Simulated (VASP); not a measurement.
# LiMg (R-3m) in VASP: further runs, part 2 of 2

VASP 6.6.1. Earlier steps stand in the parts before.

### Step 4. Relaxation of cell and atoms, PBEsol, target pressure 15 GPa, at which the enthalpy is minimised

This run uses another cell than the first one, of 15.53 Å³/atom.

The input, INCAR:

```
PREC = Accurate
ENCUT = 600
EDIFF = 1E-6
ISMEAR = 0
SIGMA = 0.1
LREAL = False
LASPH = True
NELM = 60
ALGO = Fast
ISIF = 3
LWAVE = False
LCHARG = False
GGA = PS
IBRION = 2
NSW = 70
EDIFFG = -0.008
PSTRESS = 150.0
```

The input, KPOINTS:

```
regular mesh
0
Gamma
  18 18 18
```

The input, POSCAR:

```
LiMg
1.0
    1.4135657736      0.8161225799      4.4863223907
   -1.4135657736      0.8161225799      4.4863223907
    0.0000000000     -1.6322451599      4.4863223907
Li Mg
1 1
Direct
    0.0000000000      0.0000000000      0.0000000000
    0.5000000000      0.5000000000      0.5000000000
```

Potentials or basis: VASP PAW PBE potentials, release 64 (Li_sv, Mg).

On the command line:

```bash
> cat potpaw_PBE.64/Li_sv/POTCAR potpaw_PBE.64/Mg/POTCAR > POTCAR
> mpirun -np 1 vasp_std > vasp.out
```

OUTCAR:

```text
PREC = Accurate
   ENCUT = 600
   EDIFF = 1E-6
   ISMEAR = 0
   LREAL = False
   LASPH = True
   NELM = 60
   ISIF = 3
   GGA = PS
   IBRION = 2
   NSW = 70
   EDIFFG = -0.008
   PSTRESS = 150.0

 ion  position               nearest neighbor table
   1  0.000  0.000  0.000-   2 2.77   2 2.77   2 2.77   2 2.77   2 2.77   2 2.77
   2  0.500  0.500  0.500-   1 2.77   1 2.77   1 2.77   1 2.77   1 2.77   1 2.77

  LATTYP: Found a trigonal (rhomboedric) cell.
 ALAT       =     4.7740248067
 COS(alpha) =     0.8246552790

  Lattice vectors:

 A1 = (   1.4135657736,   0.8161225799,   4.4863223907)
 A2 = (  -1.4135657736,   0.8161225799,   4.4863223907)
 A3 = (   0.0000000000,  -1.6322451599,   4.4863223907)

Analysis of symmetry for initial positions (statically):
=====================================================================
 Subroutine PRICEL returns:
 Original cell was already a primitive cell.

 Routine SETGRP: Setting up the symmetry group for a
 trigonal (rhombohedral) supercell.

 Subroutine GETGRP returns: Found 12 space group operations
 (whereof 12 operations were pure point group operations)
 out of a pool of 12 trial point group operations.

The static configuration has the point symmetry D_3d.

Analysis of symmetry for dynamics (positions and initial velocities):
=====================================================================
 Subroutine PRICEL returns:
 Original cell was already a primitive cell.

 Routine SETGRP: Setting up the symmetry group for a
 trigonal (rhombohedral) supercell.

 Subroutine GETGRP returns: Found 12 space group operations
 (whereof 12 operations were pure point group operations)
 out of a pool of 12 trial point group operations.

The dynamic configuration has the point symmetry D_3d.

 Subroutine INISYM returns: Found 12 space group operations
 (whereof 12 operations are pure point group operations),
 and found     1 'primitive' translations

----------------------------------------------------------------------------------------

                                     Primitive cell

  volume of cell :      31.0537

  direct lattice vectors                    reciprocal lattice vectors
     1.413565774  0.816122580  4.486322391     0.353715412  0.204217688  0.074299906
    -1.413565774  0.816122580  4.486322391    -0.353715412  0.204217688  0.074299906
     0.000000000 -1.632245160  4.486322391     0.000000000 -0.408435377  0.074299906

  length of vectors
     4.774024807  4.774024807  4.774024807     0.415138450  0.415138450  0.415138450

  position of ions in fractional coordinates (direct lattice)
     0.000000000  0.000000000  0.000000000
     0.500000000  0.500000000  0.500000000

  ion indices of the primitive-cell ions
   primitive index   ion index
                 1           1
                 2           2

----------------------------------------------------------------------------------------

 KPOINTS: regular mesh
[... 47 lines left out ...]
 -0.277778  0.055556  0.000000     12.000000
 -0.222222  0.055556 -0.000000     12.000000
 [... further k-points ...]
   k-points           NKPTS =    580   k-points in BZ     NKDIM =    580   number of bands    NBANDS=      6
   number of dos      NEDOS =    301   number of ions     NIONS =      2
   total plane-waves  NPLWV =  64000
   dimension x,y,z NGX =    40 NGY =   40 NGZ =   40
   dimension x,y,z NGXF=    80 NGYF=   80 NGZF=   80
   ions per type =               1   1
   NGX,Y,Z   is equivalent  to a cutoff of  13.93, 13.93, 13.93 a.u.
   NGXF,Y,Z  is equivalent  to a cutoff of  27.86, 27.86, 27.86 a.u.
 SYSTEM =  unknown system
   PREC   = accura    normal or accurate (medium, high low for compatibility)
   ISTART =      0    job   : 0-new  1-cont  2-samecut
   ICHARG =      2    charge: 1-file 2-atom 10-const
   ISPIN  =      1    spin polarized calculation?
   LNONCOLLINEAR =      F non collinear calculations
   LSORBIT =      F    spin-orbit coupling
   LASPH  =      T    aspherical Exc in radial PAW
   ENCUT  =  600.0 eV  44.10 Ry    6.64 a.u.   9.53  9.53  9.53*2*pi/ulx,y,z
   NELM   =     60;   NELMIN=  2; NELMDL= -5     # of ELM steps
   EDIFF  = 0.1E-05   stopping-criterion for ELM
   LREAL  =      F    real-space projection
   EDIFFG = -.8E-02   stopping-criterion for IOM
   NSW    =     70    number of steps for IOM
   IBRION =      2    ionic relax: 0-MD 1-quasi-New 2-CG
   NFREE  =      1    steps in history (QN), initial steepest desc. (CG)
   ISIF   =      3    stress and relaxation
   ISYM   =      2    0-nonsym 1-usesym 2-fastsym
   POTIM  = 0.5000    time-step for ionic-motion
   TEBEG  =    0.0;   TEEND  =   0.0 temperature during run
   PSTRESS=  150.0 pullay stress
   NELECT =       5.0000    total number of electrons
   NUPDOWN=      -1.0000    fix difference up-down
   EMIN   =  10.00;   EMAX   =-10.00  energy-range for DOS
   EFERMI =   0.00;   METHOD = LEGACY
   ISMEAR =     0;   SIGMA  =   0.10  broadening in eV -4-tet -1-fermi 0-gaus
   EFERMI_NEDOS =   21; number of points for ismear=-14 and -15
   IALGO  =     68    algorithm
   IMIX   =      4    mixing-type and parameters
     AMIX     =   0.40;   BMIX     =  1.00
     AMIX_MAG =   1.60;   BMIX_MAG =  1.00
  volume/ion in A,a.u.               =      15.53       104.78
  Fermi-wavevector in a.u.,A,eV,Ry     =   0.890623  1.683033 10.792262  0.793209
  Thomas-Fermi vector in A             =   2.012337
   LORBIT       =      0    0 simple, 1 ext, 2 COOP (PROOUT), +10 PAW based schemes
   GGA     = PS    functional components
   LHFCALC =     F    Hartree Fock is set to
   AEXX    =    0.0000 exact exchange contribution
   IVDW    =     0    specifies the selected vdW correction
   LEPSILON=     F    determine dielectric tensor
   LRPA    =     F    only Hartree local field effects (RPA)
 conjugate gradient relaxation of ions
 non-spin polarized calculation
 RMM-DIIS sequential band-by-band and
 Gauss-broadening in eV      SIGMA  =   0.10
  energy-cutoff  :      600.00
  volume of cell :       31.05
 maximum number of plane-waves:      1056
 NGX is ok and might be reduce to    40
   NGX = 19   NGY = 19   NGZ = 19

--------------------------------------- Ionic step        1  -------------------------------------------

 number of electron       4.9999998 magnetization

 Free energy of the ion-electron system (eV)
  ---------------------------------------------------
  ext. energy  EPLUGINS =         0.00000000
  ---------------------------------------------------
  free energy    TOTEN  =        -3.41783779 eV

  energy without entropy =       -3.41435988  energy(sigma->0) =       -3.41609884

------------------------ aborting loop because EDIFF is reached ----------------------------------------

  FORCE on cell =-STRESS in cart. coord.  units (eV):
  Direction    XX          YY          ZZ          XY          YZ          ZX
  --------------------------------------------------------------------------------------
  -------------------------------------------------------------------------------------
  Total        2.5470817      2.5470817      2.3623986      0.0000000     -0.0000000      0.0000000
  in kB      131.4136007    131.4136007    121.8851004      0.0000000     -0.0000000      0.0000000
  external PRESSURE =     -21.7625660 kB  Pullay stress =     150.0000000 kB
[... 139 lines left out ...]
--------------------------------------- Ionic step        5  -------------------------------------------

 number of electron       4.9999998 magnetization

 Free energy of the ion-electron system (eV)
  ---------------------------------------------------
  ext. energy  EPLUGINS =         0.00000000
  ---------------------------------------------------
  free energy    TOTEN  =        -3.33231700 eV

  energy without entropy =       -3.32890675  energy(sigma->0) =       -3.33061188

 E-fermi :   3.2096     XC(G=0):  -8.9584

 val. band max:        3.2046962820   @ k =   0.4444   0.4444   0.0556
 cond. band min:       3.2121301577   @ k =   0.3333   0.0556   0.0556
 fundamental gap:      0.0074338757
 Fermi energy:         3.2096015662

 k-point     1 :       0.0000    0.0000    0.0000
  band No.  band energies     occupation
      1     -41.9649      2.00000
      2      -3.4843      2.00000
      3       2.3649      2.00000
      4       5.3780      0.00000
      5      18.2706      0.00000
      6      18.3104      0.00000
[... 199 lines left out ...]
 k-point    24 :      -0.2222    0.0556   -0.0000
  band No.  band energies     occupation
      1     -41.9468      2.00000
      2      -1.9836      2.00000
      3       3.6823      0.00000
      4       6.1477      0.00000
      5      10.3007      0.00000
      6      12.9308      0.00000

 [... further k-points ...]

------------------------ aborting loop because EDIFF is reached ----------------------------------------

  FORCE on cell =-STRESS in cart. coord.  units (eV):
  Direction    XX          YY          ZZ          XY          YZ          ZX
  --------------------------------------------------------------------------------------
  -------------------------------------------------------------------------------------
  Total        2.8156520      2.8156520      2.8105208      0.0000000     -0.0000000      0.0000000
  in kB      150.0957900    150.0957900    149.8222568      0.0000000     -0.0000000      0.0000000
  external PRESSURE =       0.0046122 kB  Pullay stress =     150.0000000 kB
[... 21 lines left out ...]
  energy  without entropy=       -3.3289067489  energy(sigma->0) =       -3.33061188

  enthalpy is  TOTEN    =        -0.5184618846 eV   P V=        2.8138551170

 reached required accuracy - stopping structural energy minimisation
```

It took 24 min on 1 thread of Intel Xeon 8259CL, shared host; peak memory 0.41 GiB.

Results:

```yaml
Free_energy: -3.3323 eV
Relaxed_volume: 15.03 Å³/atom
Relaxed_cell: a = 4.680 Å, b = 4.680 Å, c = 4.680 Å, α = 34.96°, β = 34.96°, γ = 34.96°
Space_group_after_relaxing_to_0.1_Å: R-3m (No. 166)
Energy_change_on_relaxing_the_run_minimises_the_enthalpy: +42.8 meV/atom
Ionic_steps: 5
Pressure_after_relaxing: 15.0 GPa
Band_gap_on_the_k_mesh: zero (an odd number of electrons rules out a gap without spin polarisation)
```

Step by step:
| step | energy change (eV) | largest force (eV/Å) | pressure (GPa) | volume (Å³) |
| --- | --- | --- | --- | --- |
| 1 | 0.0000 | 0.0000 | 12.82 | 31.05 |
| 2 | 0.0807 | 0.0000 | 14.96 | 30.12 |
| 3 | 0.0860 | 0.0000 | 15.09 | 30.06 |
| 4 | 0.0856 | 0.0000 | 15.06 | 30.06 |
| 5 | 0.0855 | 0.0000 | 15.00 | 30.06 |

Final structure:
```cif
data_structure
_symmetry_space_group_name_H-M 'P 1'
_symmetry_Int_Tables_number 1
_cell_length_a 4.6800
_cell_length_b 4.6800
_cell_length_c 4.6800
_cell_angle_alpha 34.964
_cell_angle_beta 34.964
_cell_angle_gamma 34.964
_cell_volume 30.06
loop_
_atom_site_label
_atom_site_type_symbol
_atom_site_fract_x
_atom_site_fract_y
_atom_site_fract_z
_atom_site_occupancy
Li1 Li 0.00000 0.00000 0.00000 1
Mg1 Mg 0.50000 0.50000 0.50000 1
```

Caveat: the cutoff is under 1.25 times the usual one of these potentials, so pressure, stress and relaxed cells hold a basis-set (Pulay) error; the cell is relaxed towards a set pressure, so the run minimises the enthalpy, not the energy; the PAW data sets were made with another functional, which shifts forces and pressure a little.

### Step 5. Summary

| cell | gap on the mesh (eV) | pressure (GPa) |
| --- | --- | --- |
| relaxed to 60 GPa from a = 4.255 Å, angles 35.8°, 2 atoms | none | 60.0 |
| relaxed to 30 GPa from a = 4.558 Å, angles 34.9°, 2 atoms | none | 30.0 |
| relaxed to 15 GPa from a = 4.774 Å, angles 34.4°, 2 atoms | none | 15.0 |

Alike in all rows: task relaxation of cell and atoms; level PBEsol; potentials or basis VASP PAW PBE potentials, release 64 (Li_sv, Mg); no spin polarisation; k mesh 18 × 18 × 18; cutoff (eV) 600; smearing gaussian 0.1 eV.

Caveats: the cutoff is under 1.25 times the usual one of these potentials, so pressure, stress and relaxed cells hold a basis-set (Pulay) error; the cell is relaxed towards a set pressure, so the run minimises the enthalpy, not the energy; the PAW data sets were made with another functional, which shifts forces and pressure a little.

Total energies depend on the potentials used, so only differences within one code and one set of settings carry meaning.
